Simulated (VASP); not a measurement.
# NiPt (P4/mmm) in VASP: single point with PBEsol

Aim: the single point of NiPt with PBEsol.

Program: VASP 6.6.1. These are calculated values, not measurements. Logs are shortened: lines on timing, memory, paths and dates and some standing lists are left out, and cuts for length are marked.

## Step 1: The cell of the first run

It takes space group P4/mmm (No. 123, tetragonal). The conventional cell has a = 2.710 Å, b = 2.710 Å, c = 3.578 Å, α = 90.00°, β = 90.00°, γ = 90.00°. Within 3.6 Å of Ni (site symmetry 4/mmm) lie 8 Pt at 2.62 Å and 6 Ni at 2.71 to 3.58 Å. Pt (site symmetry 4/mmm) has 8 Ni at 2.62 Å and 6 Pt at 2.71 to 3.58 Å within 3.6 Å.

## Step 2: Single point, PBEsol, collinear spin, ferromagnetic start

The input, INCAR:

```
SYSTEM = NiPt
PREC     = Accurate       ! precision mode
ENCUT    = 520            ! plane-wave cutoff, eV
EDIFF    = 1E-6           ! SCF threshold, eV
ISMEAR   = -1             ! smearing method
SIGMA    = 0.05           ! smearing width, eV
LREAL    = .False.        ! projectors in reciprocal space
LASPH    = .True.         ! aspherical terms in the spheres
NELM     = 150            ! most SCF steps
ALGO     = Normal         ! electronic algorithm
ISIF     = 2              ! what is computed and relaxed
LWAVE    = .False.        ! write WAVECAR
LCHARG   = .False.        ! write CHGCAR
ISPIN    = 2              ! spin polarisation
MAGMOM   = 1.27 0.68      ! initial moments
LORBIT   = 11             ! projections on sites
NUPDOWN  = 1.8            ! fixed moment
LMAXMIX  = 4              ! l up to which the mixer works
GGA      = PS             ! functional
NBANDS   = 21             ! bands
```

The input, KPOINTS:

```
regular mesh
0
Gamma
  12 12 9
  0 0 0
```

The input, POSCAR:

```
NiPt
1.0
    2.7099397900      0.0000000000      0.0000000000
    0.0000000000      2.7099397900      0.0000000000
    0.0000000000      0.0000000000      3.5783200000
Ni Pt
1 1
Direct
    0.5000000000      0.5000000000      0.5000000000
    0.0000000000      0.0000000000      0.0000000000
```

Potentials or basis: VASP PAW PBE potentials, release 64 (Ni, Pt).

The run is started by

```bash
$ cat potpaw_PBE.64/Ni/POTCAR potpaw_PBE.64/Pt/POTCAR > POTCAR
$ mpirun -np 1 vasp_std > vasp.out
```

OUTCAR:

```text
SYSTEM = NiPt
   PREC = Accurate
   ENCUT = 520
   EDIFF = 1E-6
   ISMEAR = -1
   LREAL = .False.
   LASPH = .True.
   NELM = 150
   ISIF = 2
   ISPIN = 2
   LORBIT = 11
   NUPDOWN = 1.8
   GGA = PS

 ion  position               nearest neighbor table
   1  0.500  0.500  0.500-   2 2.62   2 2.62   2 2.62   2 2.62   2 2.62   2 2.62   2 2.62   2 2.62

   2  0.000  0.000  0.000-   1 2.62   1 2.62   1 2.62   1 2.62   1 2.62   1 2.62   1 2.62   1 2.62

  LATTYP: Found a simple tetragonal cell.
 ALAT       =     2.7099397900
 C/A-ratio  =     1.3204426213

  Lattice vectors:

 A1 = (   2.7099397900,   0.0000000000,   0.0000000000)
 A2 = (   0.0000000000,   2.7099397900,   0.0000000000)
 A3 = (   0.0000000000,   0.0000000000,   3.5783200000)

Analysis of symmetry for initial positions (statically):
=====================================================================
 Subroutine PRICEL returns:
 Original cell was already a primitive cell.

 Routine SETGRP: Setting up the symmetry group for a
 simple tetragonal supercell.

 Subroutine GETGRP returns: Found 16 space group operations
 (whereof 16 operations were pure point group operations)
 out of a pool of 16 trial point group operations.

The static configuration has the point symmetry D_4h.

Analysis of symmetry for dynamics (positions and initial velocities):
=====================================================================
 Subroutine PRICEL returns:
 Original cell was already a primitive cell.

 Routine SETGRP: Setting up the symmetry group for a
 simple tetragonal supercell.

 Subroutine GETGRP returns: Found 16 space group operations
 (whereof 16 operations were pure point group operations)
 out of a pool of 16 trial point group operations.

The dynamic configuration has the point symmetry D_4h.

Analysis of structural, dynamic, and magnetic symmetry:
=====================================================================
 Subroutine PRICEL returns:
 Original cell was already a primitive cell.

 Routine SETGRP: Setting up the symmetry group for a
 simple tetragonal supercell.

 Subroutine GETGRP returns: Found 16 space group operations
 (whereof 16 operations were pure point group operations)
 out of a pool of 16 trial point group operations.

The overall configuration has the point symmetry D_4h.

 Subroutine INISYM returns: Found 16 space group operations
 (whereof 16 operations are pure point group operations),
 and found     1 'primitive' translations

----------------------------------------------------------------------------------------

                                     Primitive cell

  volume of cell :      26.2784

  direct lattice vectors                    reciprocal lattice vectors
     2.709939790  0.000000000  0.000000000     0.369011889  0.000000000  0.000000000
     0.000000000  2.709939790  0.000000000     0.000000000  0.369011889  0.000000000
     0.000000000  0.000000000  3.578320000     0.000000000  0.000000000  0.279460753

  length of vectors
     2.709939790  2.709939790  3.578320000     0.369011889  0.369011889  0.279460753

  position of ions in fractional coordinates (direct lattice)
     0.500000000  0.500000000  0.500000000
     0.000000000  0.000000000  0.000000000

  ion indices of the primitive-cell ions
   primitive index   ion index
                 1           1
                 2           2

----------------------------------------------------------------------------------------

 KPOINTS: regular mesh

Automatic generation of k-mesh.
 Grid dimensions read from file:
 generate k-points for:   12   12    9

 Generating k-lattice:

  Cartesian coordinates                     Fractional coordinates (reciprocal lattice)
     0.030750991  0.000000000  0.000000000     0.083333333  0.000000000  0.000000000
     0.000000000  0.030750991  0.000000000     0.000000000  0.083333333  0.000000000
     0.000000000  0.000000000  0.031051195     0.000000000  0.000000000  0.111111111

  Length of vectors
     0.030750991  0.030750991  0.031051195

  Shift w.r.t. Gamma in fractional coordinates (k-lattice)
     0.000000000  0.000000000  0.000000000

 Subroutine IBZKPT returns following result:
 ===========================================

 Found    140 irreducible k-points:

 Following reciprocal coordinates:
            Coordinates               Weight
  0.000000  0.000000  0.000000      1.000000
  0.083333  0.000000  0.000000      4.000000
  0.166667  0.000000  0.000000      4.000000
  0.250000  0.000000  0.000000      4.000000
  0.333333  0.000000  0.000000      4.000000
  0.416667  0.000000  0.000000      4.000000
[... 16 lines left out ...]
  0.333333  0.333333  0.000000      4.000000
  0.416667  0.333333  0.000000      8.000000
 [... further k-points ...]
   k-points           NKPTS =    140   k-points in BZ     NKDIM =    140   number of bands    NBANDS=     21
   number of dos      NEDOS =    301   number of ions     NIONS =      2
   total plane-waves  NPLWV =  11200
   dimension x,y,z NGX =    20 NGY =   20 NGZ =   28
   dimension x,y,z NGXF=    40 NGYF=   40 NGZF=   56
   ions per type =               1   1
   NGX,Y,Z   is equivalent  to a cutoff of  12.27, 12.27, 13.01 a.u.
   NGXF,Y,Z  is equivalent  to a cutoff of  24.54, 24.54, 26.02 a.u.
 SYSTEM =  NiPt
   PREC   = accura    normal or accurate (medium, high low for compatibility)
   ISTART =      0    job   : 0-new  1-cont  2-samecut
   ICHARG =      2    charge: 1-file 2-atom 10-const
   ISPIN  =      2    spin polarized calculation?
   LNONCOLLINEAR =      F non collinear calculations
   LSORBIT =      F    spin-orbit coupling
   LASPH  =      T    aspherical Exc in radial PAW
   ENCUT  =  520.0 eV  38.22 Ry    6.18 a.u.   5.04  5.04  6.65*2*pi/ulx,y,z
   NELM   =    150;   NELMIN=  2; NELMDL= -5     # of ELM steps
   EDIFF  = 0.1E-05   stopping-criterion for ELM
   LREAL  =      F    real-space projection
   EDIFFG = 0.1E-04   stopping-criterion for IOM
   NSW    =      0    number of steps for IOM
   IBRION =     -1    ionic relax: 0-MD 1-quasi-New 2-CG
   NFREE  =      0    steps in history (QN), initial steepest desc. (CG)
   ISIF   =      2    stress and relaxation
   ISYM   =      2    0-nonsym 1-usesym 2-fastsym
   POTIM  = 0.5000    time-step for ionic-motion
   TEBEG  =    0.0;   TEEND  =   0.0 temperature during run
   PSTRESS=    0.0 pullay stress
   NELECT =      20.0000    total number of electrons
   NUPDOWN=       1.8000    fix difference up-down
   EMIN   =  10.00;   EMAX   =-10.00  energy-range for DOS
   EFERMI =   0.00;   METHOD = LEGACY
   ISMEAR =    -1;   SIGMA  =   0.05  broadening in eV -4-tet -1-fermi 0-gaus
   EFERMI_NEDOS =   21; number of points for ismear=-14 and -15
   IALGO  =     38    algorithm
   IMIX   =      4    mixing-type and parameters
     AMIX     =   0.40;   BMIX     =  1.00
     AMIX_MAG =   1.60;   BMIX_MAG =  1.00
  volume/ion in A,a.u.               =      13.14        88.67
  Fermi-wavevector in a.u.,A,eV,Ry     =   1.494693  2.824560 30.396875  2.234107
  Thomas-Fermi vector in A             =   2.606933
   LORBIT       =     11    0 simple, 1 ext, 2 COOP (PROOUT), +10 PAW based schemes
   GGA     = PS    functional components
   LHFCALC =     F    Hartree Fock is set to
   AEXX    =    0.0000 exact exchange contribution
   IVDW    =     0    specifies the selected vdW correction
   LEPSILON=     F    determine dielectric tensor
   LRPA    =     F    only Hartree local field effects (RPA)
 spin polarized calculation
  energy-cutoff  :      520.00
  volume of cell :       26.28
 maximum number of plane-waves:       718
   NGX = 11   NGY = 11   NGZ = 13

 number of electron      20.0000009 magnetization       1.7999927

 Free energy of the ion-electron system (eV)
  ---------------------------------------------------
  ext. energy  EPLUGINS =         0.00000000
  ---------------------------------------------------
  free energy    TOTEN  =       -13.11600830 eV

  energy without entropy =      -13.09614783  energy(sigma->0) =      -13.10607807

 E-fermi :   9.9447     XC(G=0): -13.4730

 val. band max:       11.0492874152   @ k =   0.5000   0.0833   0.4444
 cond. band min:       9.9449305878   @ k =   0.5000   0.3333   0.4444
 fundamental gap:     -1.1043568274
 Fermi energy:        11.0924253023

 spin component 1

 k-point     1 :       0.0000    0.0000    0.0000
  band No.  band energies     occupation
      1       0.3207      1.00000
      2       3.9234      1.00000
      3       3.9480      1.00000
      4       6.7544      1.00000
      5       6.7544      1.00000
      6       7.4479      1.00000
[... 13 lines left out ...]
     20      32.2277      0.00000
     21      34.1135      0.00000

 k-point     2 :       0.0833    0.0000    0.0000
  band No.  band energies     occupation
      1       0.5025      1.00000
      2       4.0009      1.00000
      3       4.0903      1.00000
      4       6.6860      1.00000
      5       6.8044      1.00000
      6       7.4865      1.00000
[... 520 lines left out ...]
 k-point    24 :       0.4167    0.3333    0.0000
  band No.  band energies     occupation
      1       3.7624      1.00000
      2       4.7472      1.00000
      3       4.8400      1.00000
      4       5.0741      1.00000
      5       7.7576      1.00000
      6       8.3421      1.00000
[... 13 lines left out ...]
     20      32.0404      0.00000
     21      34.2100      0.00000

 [... further k-points ...]

 spin component 2

 k-point     1 :       0.0000    0.0000    0.0000
  band No.  band energies     occupation
      1       0.4722      1.00000
      2       4.3154      1.00000
      3       4.3623      1.00000
      4       7.5657      1.00000
      5       7.5657      1.00000
      6       8.4452      1.00000
[... 13 lines left out ...]
     20      32.3597      0.00000
     21      34.2639      0.00000

 k-point     2 :       0.0833    0.0000    0.0000
  band No.  band energies     occupation
      1       0.6538      1.00000
      2       4.3991      1.00000
      3       4.5016      1.00000
      4       7.4581      1.00000
      5       7.6196      1.00000
      6       8.4828      1.00000
[... 520 lines left out ...]
 k-point    24 :       0.4167    0.3333    0.0000
  band No.  band energies     occupation
      1       4.0907      1.00000
      2       5.1824      1.00000
      3       5.4190      1.00000
      4       5.6921      1.00000
      5       8.2829      1.00000
      6       9.0388      1.00000
[... 13 lines left out ...]
     20      32.3177      0.00000
     21      34.4415      0.00000

 [... further k-points ...]
[... 5 lines left out ...]
  --------------------------------------------------------------------------------------
  -------------------------------------------------------------------------------------
  Total       -0.5287695     -0.5287695     -0.3047963      0.0000000      0.0000000     -0.0000000
  in kB      -32.2387720    -32.2387720    -18.5832537      0.0000000      0.0000000     -0.0000000
  external PRESSURE =     -27.6869326 kB  Pullay stress =       0.0000000 kB

 VOLUME and BASIS-vectors are now :
 -----------------------------------------------------------------------------
  energy-cutoff  :      520.00
  volume of cell :       26.28
      direct lattice vectors                 reciprocal lattice vectors
     2.709939790  0.000000000  0.000000000     0.369011889  0.000000000  0.000000000
     0.000000000  2.709939790  0.000000000     0.000000000  0.369011889  0.000000000
     0.000000000  0.000000000  3.578320000     0.000000000  0.000000000  0.279460753

 POSITION                                       TOTAL-FORCE (eV/Angst)
 -----------------------------------------------------------------------------------
      1.35497      1.35497      1.78916         0.000000      0.000000      0.000000
      0.00000      0.00000      0.00000         0.000000      0.000000      0.000000
 -----------------------------------------------------------------------------------
    total drift:                               -0.000000      0.000000      0.000000

  FREE ENERGIE OF THE ION-ELECTRON SYSTEM (eV)
  ---------------------------------------------------
  free  energy   TOTEN  =       -13.1160082994 eV

  energy  without entropy=      -13.0961478324  energy(sigma->0) =      -13.10607807

 total charge

# of ion       s       p       d       tot
------------------------------------------
    1        0.454   0.484   8.254   9.192
    2        0.703   0.661   8.018   9.381
--------------------------------------------------
tot          1.157   1.145  16.272  18.573

 magnetization (x)

# of ion       s       p       d       tot
------------------------------------------
    1        0.011   0.009   1.106   1.126
    2        0.010   0.018   0.625   0.654
--------------------------------------------------
tot          0.022   0.027   1.731   1.780
```

Wall time 3.9 min (1 thread of AMD EPYC 7R13, shared host); peak memory 0.21 GiB.

What came out:

```
Free energy                                           : -13.1160 eV
Pressure                                              : -2.8 GPa
Net moment                                            : 1.80 μB per cell
Site moments                                          : Ni +1.13; Pt +0.65 μB
Valence electrons inside the program's atomic spheres : Ni 9.19; Pt 9.38
```

Caveat: the PAW data sets were made with another functional, which shifts forces and pressure a little; spin-orbit coupling is left out, which moves the levels of the heavy elements; the total moment is fixed, so each spin has its own Fermi level.
